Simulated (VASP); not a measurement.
# Nb2AlC (P6_3/mmc) in VASP: notebook

Runs on Nb2AlC. Level: r2SCAN. Tasks: single point.

Everything below comes from runs of VASP 6.6.1. Logs are shortened: lines on timing, memory, paths and dates and some standing lists are left out, and cuts for length are marked.

## 1. The cell of the first run

It takes space group P6_3/mmc (No. 194, hexagonal). The conventional cell has a = 3.135 Å, b = 3.135 Å, c = 14.091 Å, α = 90.00°, β = 90.00°, γ = 120.00°. Within 3.8 Å of Al (site symmetry -6m2) lie 6 Nb at 2.91 Å and 6 Al at 3.13 Å. Within 3.2 Å of Nb (site symmetry 3m) lie 3 C at 2.20 Å and 3 Al at 2.91 Å and 9 Nb at 3.08 to 3.13 Å. Within 2.9 Å of C (site symmetry -3m) lie 6 Nb at 2.20 Å.

## 2. Single point, r2SCAN (14.99 Å³/atom)

Contents of POSCAR:

```
Nb2AlC
1.0
    3.1347917404      0.0000000000      0.0000000000
   -1.5673958702      2.7148092827      0.0000000000
    0.0000000000      0.0000000000     14.0908822741
Al Nb C
2 4 2
Direct
    0.3333333333      0.6666666667      0.7500000000
    0.6666666667      0.3333333333      0.2500000000
    0.3333333333      0.6666666667      0.0884839693
    0.6666666667      0.3333333333      0.5884839693
    0.6666666667      0.3333333333      0.9115160307
    0.3333333333      0.6666666667      0.4115160307
    0.0000000000      0.0000000000      0.0000000000
    0.0000000000      0.0000000000      0.5000000000
```

Contents of INCAR.step1:

```
PREC     = Accurate       # precision mode
ENCUT    = 520            # plane-wave cutoff, eV
ISMEAR   = 0              # smearing method
SIGMA    = 0.1            # smearing width, eV
LREAL    = F              # projectors in reciprocal space
LASPH    = T              # aspherical terms in the spheres
NELM     = 100            # most SCF steps
NBANDS   = 43             # bands
GGA      = PE             # functional
ALGO     = Normal         # electronic algorithm
EDIFF    = 1E-4           # SCF threshold, eV
LWAVE    = T              # write WAVECAR
LCHARG   = F              # write CHGCAR
```

Contents of INCAR.step2:

```
PREC     = Accurate       # precision mode
ENCUT    = 520            # plane-wave cutoff, eV
EDIFF    = 1E-7           # SCF threshold, eV
ISMEAR   = 0              # smearing method
SIGMA    = 0.1            # smearing width, eV
LREAL    = F              # projectors in reciprocal space
LASPH    = T              # aspherical terms in the spheres
NELM     = 100            # most SCF steps
ALGO     = Normal         # electronic algorithm
ISIF     = 2              # what is computed and relaxed
LWAVE    = F              # write WAVECAR
LCHARG   = T              # write CHGCAR
METAGGA  = R2SCAN         # meta-GGA
LMIXTAU  = T            
LELF     = T              # ELF
LVHAR    = T            
NBANDS   = 43             # bands
ISTART   = 1
```

Contents of KPOINTS:

```
regular mesh
0
Gamma
  12 12 4
```

Potentials or basis: VASP PAW PBE potentials, release 64 (Al, Nb_sv, C).

Command:

```bash
$ cat potpaw_PBE.64/Al/POTCAR potpaw_PBE.64/Nb_sv/POTCAR potpaw_PBE.64/C/POTCAR > POTCAR
$ cp INCAR.step1 INCAR
$ mpirun -np 1 vasp_std > vasp.out
$ cp INCAR.step2 INCAR
$ mpirun -np 1 vasp_std > vasp.out
```

OUTCAR:

```text
PREC = Accurate
   ENCUT = 520
   EDIFF = 1E-7
   ISMEAR = 0
   LREAL = F
   LASPH = T
   NELM = 100
   ISIF = 2
   METAGGA = R2SCAN
   ISTART = 1

 ion  position               nearest neighbor table
   1  0.333  0.667  0.750-   4 2.91   5 2.91   4 2.91   5 2.91   4 2.91   5 2.91
   2  0.667  0.333  0.250-   3 2.91   6 2.91   3 2.91   6 2.91   3 2.91   6 2.91
   3  0.333  0.667  0.088-   7 2.20   7 2.20   7 2.20   2 2.91   2 2.91   2 2.91
   4  0.667  0.333  0.588-   8 2.20   8 2.20   8 2.20   1 2.91   1 2.91   1 2.91
   5  0.667  0.333  0.912-   7 2.20   7 2.20   7 2.20   1 2.91   1 2.91   1 2.91
   6  0.333  0.667  0.412-   8 2.20   8 2.20   8 2.20   2 2.91   2 2.91   2 2.91
   7  0.000  0.000  0.000-   3 2.20   5 2.20   3 2.20   5 2.20   5 2.20   3 2.20
   8  0.000  0.000  0.500-   4 2.20   6 2.20   6 2.20   4 2.20   4 2.20   6 2.20

  LATTYP: Found a hexagonal cell.
 ALAT       =     3.1347917404
 C/A-ratio  =     4.4949978949

  Lattice vectors:

 A1 = (   3.1347917404,   0.0000000000,   0.0000000000)
 A2 = (  -1.5673958702,   2.7148092827,   0.0000000000)
 A3 = (   0.0000000000,   0.0000000000,  14.0908822741)

Analysis of symmetry for initial positions (statically):
=====================================================================
 Subroutine PRICEL returns:
 Original cell was already a primitive cell.

 Routine SETGRP: Setting up the symmetry group for a
 hexagonal supercell.

 Subroutine GETGRP returns: Found 24 space group operations
 (whereof 12 operations were pure point group operations)
 out of a pool of 24 trial point group operations.

The static configuration has the point symmetry D_3d.
 The point group associated with its full space group is D_6h.

Analysis of symmetry for dynamics (positions and initial velocities):
=====================================================================
 Subroutine PRICEL returns:
 Original cell was already a primitive cell.

 Routine SETGRP: Setting up the symmetry group for a
 hexagonal supercell.

 Subroutine GETGRP returns: Found 24 space group operations
 (whereof 12 operations were pure point group operations)
 out of a pool of 24 trial point group operations.

The dynamic configuration has the point symmetry D_3d.
 The point group associated with its full space group is D_6h.

 Subroutine INISYM returns: Found 24 space group operations
 (whereof 12 operations are pure point group operations),
 and found     1 'primitive' translations

----------------------------------------------------------------------------------------

                                     Primitive cell

  volume of cell :     119.9185

  direct lattice vectors                    reciprocal lattice vectors
     3.134791740  0.000000000  0.000000000     0.319000458  0.184175000  0.000000000
    -1.567395870  2.714809283  0.000000000     0.000000000  0.368350000  0.000000000
     0.000000000  0.000000000 14.090882274     0.000000000  0.000000000  0.070967877

  length of vectors
     3.134791740  3.134791740 14.090882274     0.368350000  0.368350000  0.070967877

  position of ions in fractional coordinates (direct lattice)
     0.333333333  0.666666667  0.750000000
     0.666666667  0.333333333  0.250000000
     0.333333333  0.666666667  0.088483969
     0.666666667  0.333333333  0.588483969
     0.666666667  0.333333333  0.911516031
     0.333333333  0.666666667  0.411516031
     0.000000000  0.000000000  0.000000000
     0.000000000  0.000000000  0.500000000

  ion indices of the primitive-cell ions
   primitive index   ion index
                 1           1
                 2           2
                 3           3
                 4           4
                 5           5
                 6           6
                 7           7
                 8           8

----------------------------------------------------------------------------------------

 KPOINTS: regular mesh

Automatic generation of k-mesh.
 Grid dimensions read from file:
 generate k-points for:   12   12    4

 Generating k-lattice:

[... 44 lines left out ...]
   LEPSILON=     F    determine dielectric tensor
   LRPA    =     F    only Hartree local field effects (RPA)
 non-spin polarized calculation
 Gauss-broadening in eV      SIGMA  =   0.10
  energy-cutoff  :      520.00
  volume of cell :      119.92
 maximum number of plane-waves:      3248
 NGX is ok and might be reduce to    24
   NGX = 11   NGY = 11   NGZ = 53

 number of electron      66.0000000 magnetization

 Free energy of the ion-electron system (eV)
  ---------------------------------------------------
  ext. energy  EPLUGINS =         0.00000000
  ---------------------------------------------------
  free energy    TOTEN  =      -137.50573715 eV

  energy without entropy =     -137.49155927  energy(sigma->0) =     -137.49864821

 E-fermi :  10.0714     XC(G=0): -12.7183

 val. band max:       10.0265722629   @ k =   0.4167   0.1667   0.2500
 cond. band min:      10.0972196177   @ k =   0.1667   0.0833   0.2500
 fundamental gap:      0.0706473548
 Fermi energy:        10.0713525808

 k-point     1 :       0.0000    0.0000    0.0000
  band No.  band energies     occupation
      1     -47.0280      2.00000
      2     -47.0279      2.00000
      3     -46.9483      2.00000
      4     -46.9481      2.00000
      5     -22.7521      2.00000
      6     -22.7458      2.00000
[... 35 lines left out ...]
     42      12.2609      0.00000
     43      13.2419      0.00000

 k-point     2 :       0.0833    0.0000    0.0000
  band No.  band energies     occupation
      1     -47.0214      2.00000
      2     -47.0212      2.00000
      3     -46.9440      2.00000
      4     -46.9438      2.00000
      5     -22.7395      2.00000
      6     -22.7334      2.00000
[... 35 lines left out ...]
     42      12.4160      0.00000
     43      13.7393      0.00000

 k-point     3 :       0.1667    0.0000    0.0000
  band No.  band energies     occupation
      1     -47.0029      2.00000
      2     -47.0028      2.00000
      3     -46.9325      2.00000
      4     -46.9323      2.00000
      5     -22.7070      2.00000
      6     -22.7017      2.00000
[... 919 lines left out ...]
      6     -22.6715      2.00000
[... 35 lines left out ...]
     42      12.6712      0.00000
     43      14.1832      0.00000

 k-point    24 :       0.3333    0.0000    0.2500
  band No.  band energies     occupation
      1     -46.9496      2.00000
      2     -46.9495      2.00000
      3     -46.9035      2.00000
      4     -46.9034      2.00000
      5     -22.6920      2.00000
      6     -22.6907      2.00000
[... 35 lines left out ...]
     42      12.7152      0.00000
     43      13.6457      0.00000

 [... further k-points ...]
[... 5 lines left out ...]
  --------------------------------------------------------------------------------------
  -------------------------------------------------------------------------------------
  Total       -4.0611041     -4.0611041     -4.0523336      0.0000000      0.0000000      0.0000000
  in kB      -54.2585894    -54.2585894    -54.1414113      0.0000000      0.0000000      0.0000000
  external PRESSURE =     -54.2195300 kB  Pullay stress =       0.0000000 kB

 VOLUME and BASIS-vectors are now :
 -----------------------------------------------------------------------------
  energy-cutoff  :      520.00
  volume of cell :      119.92
      direct lattice vectors                 reciprocal lattice vectors
     3.134791740  0.000000000  0.000000000     0.319000458  0.184175000  0.000000000
    -1.567395870  2.714809283  0.000000000     0.000000000  0.368350000  0.000000000
     0.000000000  0.000000000 14.090882274     0.000000000  0.000000000  0.070967877

 POSITION                                       TOTAL-FORCE (eV/Angst)
 -----------------------------------------------------------------------------------
     -0.00000      1.80987     10.56816         0.000000      0.000000      0.000000
      1.56740      0.90494      3.52272        -0.000000     -0.000000      0.000000
     -0.00000      1.80987      1.24682         0.000000     -0.000000      0.005473
      1.56740      0.90494      8.29226         0.000000      0.000000      0.005473
      1.56740      0.90494     12.84407         0.000000      0.000000     -0.005473
     -0.00000      1.80987      5.79862         0.000000     -0.000000     -0.005473
      0.00000      0.00000      0.00000         0.000000     -0.000000      0.000000
      0.00000      0.00000      7.04544         0.000000     -0.000000      0.000000
 -----------------------------------------------------------------------------------
    total drift:                                0.000000     -0.000000      0.000000

  FREE ENERGIE OF THE ION-ELECTRON SYSTEM (eV)
  ---------------------------------------------------
  free  energy   TOTEN  =      -137.5057371541 eV

  energy  without entropy=     -137.4915592701  energy(sigma->0) =     -137.49864821
```

Run time: 13 min. Hardware: 1 thread of AMD EPYC 9R45 (Zen 5), shared host; peak memory 0.38 GiB.

What came out:

| Property | Result |
| --- | --- |
| Free energy | -137.5057 eV |
| Pressure | -5.4 GPa |
| Largest force | 0.005 eV/Å |
| Band gap on the k mesh | zero (bands 33 and 34 overlap by 2.44 eV) |

Forces on the atoms (eV/Å):
```
Al   0.000  0.000  0.000
Al   0.000  0.000  0.000
Nb   0.000  0.000  0.005
Nb   0.000  0.000  0.005
Nb   0.000  0.000 -0.005
Nb   0.000  0.000 -0.005
C    0.000  0.000  0.000
C    0.000  0.000  0.000
```

Caveat: the cell stands under tension; the PAW data sets were made with another functional, which shifts forces and pressure a little.

(Continued in part 2 of 2.)
